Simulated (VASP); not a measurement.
# Which magnetic order does Cr2FeS4 (Daubreelite) take?

Is Cr2FeS4 (Daubreelite) a ferromagnet or an antiferromagnet at this level? The start is a cell from a database of measured crystal structures.

Calculated with VASP 6.6.1; PBE, DFT+U (Cr d 3.5 eV, Fe d 4.5 eV), spin-polarised, from parallel moments; plane waves and PAW (Cr_pv, Fe, S), in the first sound run; inputs show where later runs differ.

**1. The structure**

It takes space group Fd-3m (No. 227, cubic). Conventional cell: a = 9.976 Å, b = 9.976 Å, c = 9.976 Å, α = 90.00°, β = 90.00°, γ = 90.00°. Cr has 6 S at 2.40 Å nearest. Fe has 4 S at 2.32 Å nearest. Nearest to S lie 1 Fe at 2.32 Å and 3 Cr at 2.40 Å. Farther neighbours and most contacts between anions are not listed.

Coordinates:

```xyz
14
Lattice="0.0000 4.9882 4.9882 4.9882 0.0000 4.9882 4.9882 4.9882 0.0000" Properties=species:S:1:pos:R:3 pbc="T T T"
Cr    1.2470    1.2470    1.2470
Cr    1.2470    3.7411    3.7411
Cr    3.7411    3.7411    1.2470
Cr    3.7411    1.2470    3.7411
Fe    7.4822    7.4822    7.4822
Fe    4.9882    4.9882    4.9882
S     8.8244    8.8244    8.8244
S     3.6459    6.3304    6.3304
S     6.1400    6.1400    8.8244
S     6.3304    3.6459    6.3304
S     8.8244    6.1400    6.1400
S     3.6459    3.6459    3.6459
S     6.1400    8.8244    6.1400
S     6.3304    6.3304    3.6459
```

**2. Magnetic order, start order ferro**

Each run starts from other signs of the moments at the same geometry and cutoff; gentle mixing helps it keep them. Any wave vector in a name is a fraction of the reciprocal vectors of the first cell as typed.

The input, INCAR:

```
SYSTEM = Cr2FeS4
PREC = Normal
ENCUT = 350
EDIFF = 1E-06
NELM = 150
ISMEAR = -1
SIGMA = 0.05
LREAL = .FALSE.
ALGO = Normal
GGA = PE
NBANDS = 78
ISPIN = 2
MAGMOM = 3 3 3 3 4 4 0 0 0 0 0 0 0 0
LDAU = .TRUE.
LDAUTYPE = 2
LDAUL = 2 2 -1
LDAUU = 3.5 4.5 0
LDAUJ = 0 0 0
LDAUPRINT = 1
LASPH = .TRUE.
LMAXMIX = 4
LORBIT = 11
LWAVE = .FALSE.
LCHARG = .TRUE.
KPAR = 4
AMIX = 0.2
BMIX = 1E-04
AMIX_MAG = 0.8
BMIX_MAG = 1E-04
```

The input, POSCAR:

```
Cr2FeS4
1.0
    0.0000000000      4.9881500000      4.9881500000
    4.9881500000      0.0000000000      4.9881500000
    4.9881500000      4.9881500000      0.0000000000
Cr Fe S
4 2 8
Direct
    0.1250000000      0.1250000000      0.1250000000
    0.6250000000      0.1250000000      0.1250000000
    0.1250000000      0.1250000000      0.6250000000
    0.1250000000      0.6250000000      0.1250000000
    0.7500000000      0.7500000000      0.7500000000
    0.5000000000      0.5000000000      0.5000000000
    0.8845400000      0.8845400000      0.8845400000
    0.9036200000      0.3654600000      0.3654600000
    0.8845400000      0.8845400000      0.3463800000
    0.3654600000      0.9036200000      0.3654600000
    0.3463800000      0.8845400000      0.8845400000
    0.3654600000      0.3654600000      0.3654600000
    0.8845400000      0.3463800000      0.8845400000
    0.3654600000      0.3654600000      0.9036200000
```

The input, KPOINTS:

```
Automatic mesh
0
Gamma
4 4 4
0 0 0
```

PAW data sets: Cr_pv, Fe and S (PBE family, release 64).

Launch:

```sh
$ mpirun -np 4 vasp_std
```

Output:

```text
[banner, memory and clock lines left out]
running    4 mpi-ranks, on    1 nodes
 distrk:  each k-point on    1 cores,    4 groups
 distr:  one band on    1 cores,    1 groups

 POSCAR found type information on POSCAR CrFeS
 POSCAR found :  3 types and      14 ions
 LDA part: xc-table for (Slater+PW92), standard interpolation
 POSCAR, INCAR and KPOINTS ok, starting setup
 FFT: planning ... GRIDC
 FFT: planning ... GRID_SOFT
 FFT: planning ... GRID
 WAVECAR not read
 entering main loop
       N       E                     dE             d eps       ncg     rms          rms(c)
DAV:   1     0.103371679787E+04    0.10337E+04   -0.44189E+04  2912   0.109E+03
DAV:   2     0.425358123015E+02   -0.99118E+03   -0.93373E+03  2608   0.347E+02
DAV:   3    -0.818873498432E+02   -0.12442E+03   -0.11903E+03  2994   0.128E+02
DAV:   4    -0.887544674066E+02   -0.68671E+01   -0.68135E+01  3096   0.335E+01
DAV:   5    -0.890837963584E+02   -0.32933E+00   -0.32907E+00  3624   0.719E+00    0.361E+01
DAV:   6    -0.801890057175E+02    0.88948E+01   -0.46476E+01  3486   0.578E+01    0.303E+01
DAV:   7    -0.810945385366E+02   -0.90553E+00   -0.12390E+01  3436   0.230E+01    0.194E+01
DAV:   8    -0.817480545220E+02   -0.65352E+00   -0.13340E+00  3094   0.580E+00    0.153E+01
DAV:   9    -0.819350677907E+02   -0.18701E+00   -0.67222E-01  3412   0.860E+00    0.668E+00
DAV:  10    -0.821203786640E+02   -0.18531E+00   -0.18348E-01  3380   0.289E+00    0.164E+00
DAV:  11    -0.821305903475E+02   -0.10212E-01   -0.25332E-02  3634   0.145E+00    0.795E-01
DAV:  12    -0.821349474375E+02   -0.43571E-02   -0.11509E-02  3154   0.394E-01    0.407E-01
DAV:  13    -0.821373967756E+02   -0.24493E-02   -0.30323E-03  3176   0.253E-01    0.265E-01
DAV:  14    -0.821379067356E+02   -0.50996E-03   -0.45038E-04  3026   0.110E-01    0.187E-01
DAV:  15    -0.821389035919E+02   -0.99686E-03   -0.63683E-04  3584   0.186E-01    0.955E-02
DAV:  16    -0.821389725134E+02   -0.68922E-04   -0.15825E-04  3016   0.491E-02    0.571E-02
DAV:  17    -0.821390004149E+02   -0.27901E-04   -0.34894E-05  3280   0.234E-02    0.239E-02
DAV:  18    -0.821390039771E+02   -0.35622E-05   -0.21101E-05  3304   0.221E-02    0.102E-02
DAV:  19    -0.821390044345E+02   -0.45744E-06   -0.32297E-06  2266   0.771E-03
   1 F= -.82139004E+02 E0= -.82093145E+02  d E =-.917197E-01  mag=    19.9982
```

The job ended after 53 s (4 MPI ranks of AMD EPYC 7R43, shared host; peak memory 1 GiB).

Lines that name or quote the potential files are left out of all logs, and their timing lines are given in words.

OUTCAR, selected parts (step 2):

```text
ion  position               nearest neighbor table
   1  0.125  0.125  0.125-   8 2.40   9 2.40  10 2.40  11 2.40  13 2.40  14 2.40
   2  0.625  0.125  0.125-   7 2.40  12 2.40  10 2.40   9 2.40  13 2.40  14 2.40
   3  0.125  0.125  0.625-   7 2.40  12 2.40  10 2.40  11 2.40   8 2.40  13 2.40
   4  0.125  0.625  0.125-   7 2.40  12 2.40   9 2.40  11 2.40   8 2.40  14 2.40
   5  0.750  0.750  0.750-   9 2.32  11 2.32  13 2.32   7 2.32
   6  0.500  0.500  0.500-   8 2.32  10 2.32  14 2.32  12 2.32
   7  0.885  0.885  0.885-   5 2.32   3 2.40   4 2.40   2 2.40
   8  0.904  0.365  0.365-   6 2.32   1 2.40   4 2.40   3 2.40
   9  0.885  0.885  0.346-   5 2.32   1 2.40   4 2.40   2 2.40
  10  0.365  0.904  0.365-   6 2.32   1 2.40   3 2.40   2 2.40
  11  0.346  0.885  0.885-   5 2.32   1 2.40   4 2.40   3 2.40
  12  0.365  0.365  0.365-   6 2.32   3 2.40   4 2.40   2 2.40
  13  0.885  0.346  0.885-   5 2.32   1 2.40   3 2.40   2 2.40
  14  0.365  0.365  0.904-   6 2.32   1 2.40   4 2.40   2 2.40

  LATTYP: Found a face centered cubic cell.
 ALAT       =     9.9763000000

 Subroutine GETGRP returns: Found 48 space group operations
 (whereof 24 operations were pure point group operations)

The static configuration has the point symmetry T_d .
 The point group associated with its full space group is O_h .

 Found      8 irreducible k-points:

   k-points           NKPTS =      8   k-points in BZ     NKDIM =      8   number of bands    NBANDS=     78

   dimension x,y,z NGX =    32 NGY =   32 NGZ =   32
   dimension x,y,z NGXF=    64 NGYF=   64 NGZF=   64

   ENCUT  =  350.0 eV  25.72 Ry    5.07 a.u.  10.76 10.76 10.76*2*pi/ulx,y,z

   NELECT =     112.0000    total number of electrons

 k-points in reciprocal lattice and weights: Automatic mesh
   0.00000000  0.00000000  0.00000000       0.016
   0.25000000  0.00000000  0.00000000       0.125
   0.50000000  0.00000000  0.00000000       0.062
   0.25000000  0.25000000  0.00000000       0.094
   0.50000000  0.25000000  0.00000000       0.375
  -0.25000000  0.25000000  0.00000000       0.188
   0.50000000  0.50000000  0.00000000       0.047
  -0.25000000  0.50000000  0.25000000       0.094

atom =   1  type =  1  l = 2

 onsite density matrix

spin component  1

  0.9149 -0.0023 -0.0093 -0.0023 -0.0000
 -0.0023  0.9149  0.0047 -0.0023 -0.0081
 -0.0093  0.0047  0.4117  0.0047  0.0000
 -0.0023 -0.0023  0.0047  0.9149  0.0081
 -0.0000 -0.0081  0.0000  0.0081  0.4117

spin component  2

  0.0306 -0.0012 -0.0025 -0.0012  0.0000
 -0.0012  0.0306  0.0013 -0.0012 -0.0022
 -0.0025  0.0013  0.1960  0.0013 -0.0000
 -0.0012 -0.0012  0.0013  0.0306  0.0022
  0.0000 -0.0022 -0.0000  0.0022  0.1960

 occupancies and eigenvectors

  o =  0.0281  v =  0.0000  0.0000  0.0000  0.0000  0.0000 -0.5774 -0.5774  0.0000 -0.5774  0.0000      0.0000  0.0000  0.0000  0.0000  0.0000  0.0000  0.0000  0.0000  0.0000  0.0000
  o =  0.0317  v =  0.0000  0.0000  0.0000  0.0000  0.0000  0.4552  0.3593  0.0104 -0.8145  0.0155      0.0000  0.0000  0.0000  0.0000  0.0000  0.0000  0.0000  0.0000  0.0000  0.0000
  o =  0.0317  v =  0.0000  0.0000  0.0000  0.0000  0.0000  0.6777 -0.7330  0.0155  0.0554 -0.0104      0.0000  0.0000  0.0000  0.0000  0.0000  0.0000  0.0000  0.0000  0.0000  0.0000
  o =  0.1961  v =  0.0000  0.0000  0.0000  0.0000  0.0000  0.0023  0.0119 -0.1539 -0.0142 -0.9879      0.0000  0.0000  0.0000  0.0000  0.0000  0.0000  0.0000  0.0000  0.0000  0.0000
  o =  0.1961  v =  0.0000  0.0000  0.0000  0.0000  0.0000 -0.0151  0.0096  0.9879  0.0055 -0.1539      0.0000  0.0000  0.0000  0.0000  0.0000  0.0000  0.0000  0.0000  0.0000  0.0000
  o =  0.4114  v = -0.0184  0.0085 -0.9986  0.0100 -0.0477  0.0000  0.0000  0.0000  0.0000  0.0000      0.0000  0.0000  0.0000  0.0000  0.0000  0.0000  0.0000  0.0000  0.0000  0.0000
  o =  0.4114  v = -0.0009  0.0164 -0.0477 -0.0155  0.9986  0.0000  0.0000  0.0000  0.0000  0.0000      0.0000  0.0000  0.0000  0.0000  0.0000  0.0000  0.0000  0.0000  0.0000  0.0000
  o =  0.9103  v = -0.5774 -0.5774  0.0000 -0.5774 -0.0000  0.0000  0.0000  0.0000  0.0000  0.0000      0.0000  0.0000  0.0000  0.0000  0.0000  0.0000  0.0000  0.0000  0.0000  0.0000
  o =  0.9174  v =  0.5408  0.2591 -0.0150 -0.7999 -0.0169  0.0000  0.0000  0.0000  0.0000  0.0000      0.0000  0.0000  0.0000  0.0000  0.0000  0.0000  0.0000  0.0000  0.0000  0.0000
  o =  0.9174  v =  0.6114 -0.7741 -0.0169  0.1627  0.0150  0.0000  0.0000  0.0000  0.0000  0.0000      0.0000  0.0000  0.0000  0.0000  0.0000  0.0000  0.0000  0.0000  0.0000  0.0000

atom =   2  type =  1  l = 2

 onsite density matrix

spin component  1

  0.9149  0.0023  0.0093 -0.0023  0.0000
  0.0023  0.9149  0.0047  0.0023 -0.0081
  0.0093  0.0047  0.4117 -0.0047  0.0000
 -0.0023  0.0023 -0.0047  0.9149 -0.0081
  0.0000 -0.0081  0.0000 -0.0081  0.4117

spin component  2

  0.0306  0.0012  0.0025 -0.0012 -0.0000
  0.0012  0.0306  0.0013  0.0012 -0.0022
  0.0025  0.0013  0.1960 -0.0013  0.0000
 -0.0012  0.0012 -0.0013  0.0306 -0.0022
 -0.0000 -0.0022  0.0000 -0.0022  0.1960

 occupancies and eigenvectors

  o =  0.0281  v =  0.0000  0.0000  0.0000  0.0000  0.0000 -0.5774  0.5774 -0.0000 -0.5774 -0.0000      0.0000  0.0000  0.0000  0.0000  0.0000  0.0000  0.0000  0.0000  0.0000  0.0000
  o =  0.0317  v =  0.0000  0.0000  0.0000  0.0000  0.0000 -0.0766  0.6656  0.0018  0.7422  0.0186      0.0000  0.0000  0.0000  0.0000  0.0000  0.0000  0.0000  0.0000  0.0000  0.0000
  o =  0.0317  v =  0.0000  0.0000  0.0000  0.0000  0.0000 -0.8128 -0.4727  0.0186  0.3400 -0.0018      0.0000  0.0000  0.0000  0.0000  0.0000  0.0000  0.0000  0.0000  0.0000  0.0000
  o =  0.1961  v =  0.0000  0.0000  0.0000  0.0000  0.0000  0.0000 -0.0132  0.0000 -0.0132  0.9998      0.0000  0.0000  0.0000  0.0000  0.0000  0.0000  0.0000  0.0000  0.0000  0.0000
  o =  0.1961  v =  0.0000  0.0000  0.0000  0.0000  0.0000 -0.0153 -0.0076 -0.9998  0.0076  0.0000      0.0000  0.0000  0.0000  0.0000  0.0000  0.0000  0.0000  0.0000  0.0000  0.0000
  o =  0.4114  v =  0.0184  0.0101 -0.9984 -0.0084  0.0525  0.0000  0.0000  0.0000  0.0000  0.0000      0.0000  0.0000  0.0000  0.0000  0.0000  0.0000  0.0000  0.0000  0.0000  0.0000
  o =  0.4114  v = -0.0010  0.0155  0.0525  0.0164  0.9984  0.0000  0.0000  0.0000  0.0000  0.0000      0.0000  0.0000  0.0000  0.0000  0.0000  0.0000  0.0000  0.0000  0.0000  0.0000
  o =  0.9103  v = -0.5774  0.5774 -0.0000 -0.5774 -0.0000  0.0000  0.0000  0.0000  0.0000  0.0000      0.0000  0.0000  0.0000  0.0000  0.0000  0.0000  0.0000  0.0000  0.0000  0.0000
[...]
o =  0.5078  v =  0.0000  0.0000  0.0000  0.0000  0.0000  0.0000 -0.0000 -1.0000  0.0000 -0.0029      0.0000  0.0000  0.0000  0.0000  0.0000  0.0000  0.0000  0.0000  0.0000  0.0000
  o =  0.9504  v =  0.0000  0.0000  0.5218  0.0000  0.8531  0.0000  0.0000  0.0000  0.0000  0.0000      0.0000  0.0000  0.0000  0.0000  0.0000  0.0000  0.0000  0.0000  0.0000  0.0000
  o =  0.9504  v =  0.0000 -0.0000 -0.8531  0.0000  0.5218  0.0000  0.0000  0.0000  0.0000  0.0000      0.0000  0.0000  0.0000  0.0000  0.0000  0.0000  0.0000  0.0000  0.0000  0.0000
  o =  0.9648  v =  0.0000 -0.5382  0.0000  0.8428 -0.0000  0.0000  0.0000  0.0000  0.0000  0.0000      0.0000  0.0000  0.0000  0.0000  0.0000  0.0000  0.0000  0.0000  0.0000  0.0000
  o =  0.9648  v =  0.0000  0.8428 -0.0000  0.5382  0.0000  0.0000  0.0000  0.0000  0.0000  0.0000      0.0000  0.0000  0.0000  0.0000  0.0000  0.0000  0.0000  0.0000  0.0000  0.0000
  o =  0.9648  v =  1.0000  0.0000  0.0000  0.0000  0.0000  0.0000  0.0000  0.0000  0.0000  0.0000      0.0000  0.0000  0.0000  0.0000  0.0000  0.0000  0.0000  0.0000  0.0000  0.0000

 average (electrostatic) potential at core
       1 -71.0374       2 -71.0375       3 -71.0375       4 -71.0375       5 -44.5108
       6 -44.5108       7 -85.7181       8 -85.7181       9 -85.7181      10 -85.7181
      11 -85.7181      12 -85.7181      13 -85.7181      14 -85.7181

 E-fermi :   5.5509

 spin component 1
 k-point     1 :       0.0000    0.0000    0.0000
  band No.  band energies     occupation
    ...
     62       3.6306      1.00000
     63       3.6308      1.00000
     64       5.3168      0.99082
     65       5.3168      0.99082
     66       5.3168      0.99082
     67       7.8223      0.00000
     68       7.8225      0.00000
     69       7.8226      0.00000
     70       7.8803      0.00000
     71       7.8806      0.00000
    ...

 k-point     2 :       0.2500    0.0000    0.0000
  band No.  band energies     occupation
    ...
     62       3.8914      1.00000
     63       3.8915      1.00000
     64       4.6234      1.00000
     65       5.2275      0.99845
     66       5.2275      0.99845
     67       7.3805      0.00000
     68       7.4051      0.00000
     69       7.4053      0.00000
     70       7.5727      0.00000
     71       7.6162      0.00000
    ...

 k-point     3 :       0.5000    0.0000    0.0000
  band No.  band energies     occupation
    ...
     62       4.0411      1.00000
     63       4.4715      1.00000
     64       4.4716      1.00000
     65       4.8567      1.00000
     66       4.8568      1.00000
     67       7.0581      0.00000
     68       7.1802      0.00000
     69       7.1802      0.00000
     70       7.2875      0.00000
     71       7.2878      0.00000
    ...

 k-point     4 :       0.2500    0.2500    0.0000
  band No.  band energies     occupation
    ...
     62       3.8632      1.00000
     63       3.9131      1.00000
     64       4.4832      1.00000
     65       5.1682      0.99953
     66       5.1682      0.99953
     67       7.0630      0.00000
     68       7.1331      0.00000
     69       7.1331      0.00000
     70       7.2060      0.00000
     71       7.7785      0.00000
    ...

 k-point     5 :       0.5000    0.2500    0.0000
  band No.  band energies     occupation
    ...
     62       4.0396      1.00000
     63       4.3126      1.00000
     64       4.3219      1.00000
     65       4.8255      1.00000
     66       4.9009      1.00000
     67       6.7678      0.00000
     68       6.8451      0.00000
     69       6.8935      0.00000
     70       7.1636      0.00000
     71       7.3990      0.00000
    ...

 k-point     6 :      -0.2500    0.2500    0.0000
  band No.  band energies     occupation
    ...
     62       3.9934      1.00000
     63       4.0791      1.00000
     64       4.2978      1.00000
     65       4.9024      1.00000
     66       5.0369      0.99997
     67       7.1235      0.00000
     68       7.1472      0.00000
     69       7.1945      0.00000
     70       7.2102      0.00000
     71       7.3238      0.00000
    ...

  Total        9.3206441      9.3206441      9.3206441      0.0000000      0.0000000      0.0000000
  in kB       60.1600235     60.1600235     60.1600235      0.0000000      0.0000000      0.0000000
  external PRESSURE =      60.1600235 kB  Pullay stress =       0.0000000 kB

  energy-cutoff  :      350.00
  volume of cell :      248.23
      direct lattice vectors                 reciprocal lattice vectors
     0.000000000  4.988150000  4.988150000    -0.100237563  0.100237563  0.100237563
     4.988150000  0.000000000  4.988150000     0.100237563 -0.100237563  0.100237563
     4.988150000  4.988150000  0.000000000     0.100237563  0.100237563 -0.100237563

 POSITION                                       TOTAL-FORCE (eV/Angst)
 -----------------------------------------------------------------------------------
      1.24704      1.24704      1.24704         0.000000      0.000000      0.000000
      1.24704      3.74111      3.74111         0.000000      0.000000      0.000000
      3.74111      3.74111      1.24704         0.000000      0.000000      0.000000
      3.74111      1.24704      3.74111         0.000000      0.000000      0.000000
      7.48222      7.48222      7.48222         0.000000      0.000000      0.000000
      4.98815      4.98815      4.98815         0.000000      0.000000      0.000000
      8.82444      8.82444      8.82444        -0.125677     -0.125677     -0.125677
      3.64594      6.33036      6.33036         0.125677     -0.125677     -0.125677
      6.14001      6.14001      8.82444         0.125677      0.125677     -0.125677
      6.33036      3.64594      6.33036        -0.125677      0.125677     -0.125677
      8.82444      6.14001      6.14001        -0.125677      0.125677      0.125677
      3.64594      3.64594      3.64594         0.125677      0.125677      0.125677
      6.14001      8.82444      6.14001         0.125677     -0.125677      0.125677
      6.33036      6.33036      3.64594        -0.125677     -0.125677      0.125677
 -----------------------------------------------------------------------------------
    total drift:                                0.000000      0.000000      0.000000

  FREE ENERGIE OF THE ION-ELECTRON SYSTEM (eV)
  ---------------------------------------------------
  free  energy   TOTEN  =       -82.1390044345 eV

  energy  without entropy=      -82.0472847414  energy(sigma->0) =      -82.09314459

 total charge
# of ion       s       p       d       tot
------------------------------------------
    1        0.291   6.295   4.026  10.612
    2        0.291   6.295   4.026  10.612
    3        0.291   6.295   4.026  10.612
    4        0.291   6.295   4.026  10.612
    5        0.378   0.418   6.071   6.867
    6        0.378   0.418   6.071   6.867
    7        1.324   2.460   0.000   3.784
    8        1.324   2.460   0.000   3.784
    9        1.324   2.460   0.000   3.784
   10        1.324   2.460   0.000   3.784
   11        1.324   2.460   0.000   3.784
   12        1.324   2.460   0.000   3.784
   13        1.324   2.460   0.000   3.784
   14        1.324   2.460   0.000   3.784
--------------------------------------------------
tot         12.517  45.692  28.246  86.455

 magnetization (x)
# of ion       s       p       d       tot
------------------------------------------
    1        0.044   0.050   3.076   3.170
    2        0.044   0.050   3.076   3.170
    3        0.044   0.050   3.076   3.170
    4        0.044   0.050   3.076   3.170
    5        0.035   0.060   3.494   3.589
    6        0.035   0.060   3.494   3.589
    7       -0.005  -0.076   0.000  -0.081
    8       -0.005  -0.076   0.000  -0.081
    9       -0.005  -0.076   0.000  -0.081
   10       -0.005  -0.076   0.000  -0.081
   11       -0.005  -0.076   0.000  -0.081
   12       -0.005  -0.076   0.000  -0.081
   13       -0.005  -0.076   0.000  -0.081
   14       -0.005  -0.076   0.000  -0.081
--------------------------------------------------
tot          0.209  -0.291  19.290  19.209

[... 6 further parts left out ...]
```

The magnetic state follows from one typed start and may not be the lowest. The k-mesh is coarse for a metal.

This step gave:

| Property | Result |
| --- | --- |
| electronic cycles | 19 |
| electrons | 112 |
| free energy (TOTEN) | -82.1390 eV |
| energy at zero smearing | -82.0931 eV |
| Fermi energy | 5.551 eV |
| moment of the cell, from the last line of the log | 20.00 μB |
| metallic | yes |

Spin moment in the PAW sphere by atom:

```csv
atom,spin moment in the PAW sphere (μB)
Cr1,3.17
Cr2,3.17
Cr3,3.17
Cr4,3.17
Fe5,3.59
Fe6,3.59
S7,-0.08
S8,-0.08
S9,-0.08
S10,-0.08
S11,-0.08
S12,-0.08
S13,-0.08
S14,-0.08
```

Force by atom:

```csv
atom,x (eV/Å),y (eV/Å),z (eV/Å),size
Cr1,0.000,0.000,0.000,0.000
Cr2,0.000,0.000,0.000,0.000
Cr3,0.000,0.000,0.000,0.000
Cr4,0.000,0.000,0.000,0.000
Fe5,0.000,0.000,0.000,0.000
Fe6,0.000,0.000,0.000,0.000
S7,-0.126,-0.126,-0.126,0.218
S8,0.126,-0.126,-0.126,0.218
S9,0.126,0.126,-0.126,0.218
S10,-0.126,0.126,-0.126,0.218
S11,-0.126,0.126,0.126,0.218
S12,0.126,0.126,0.126,0.218
S13,0.126,-0.126,0.126,0.218
S14,-0.126,-0.126,0.126,0.218
```

(Part 1 of 3 ends here.)

[Lines on the potential files, build, host, timing and source positions are cut from VASP's logs without a mark.]

[Logs are printed without paths, hosts, clocks, repeated set-up lines and the standing remarks that a program may print on its own settings, such as how far it seeks lower states.]

[Hosts, paths, dates, database ids (printed as entryN), source tags and the programs' standing remarks are cut or masked in the printed files.]

[Runs that stopped without an error message from VASP are left out.]

[In band tables of VASP the shares of atoms and orbitals are scaled to a sum of 1 inside the atoms' spheres.]
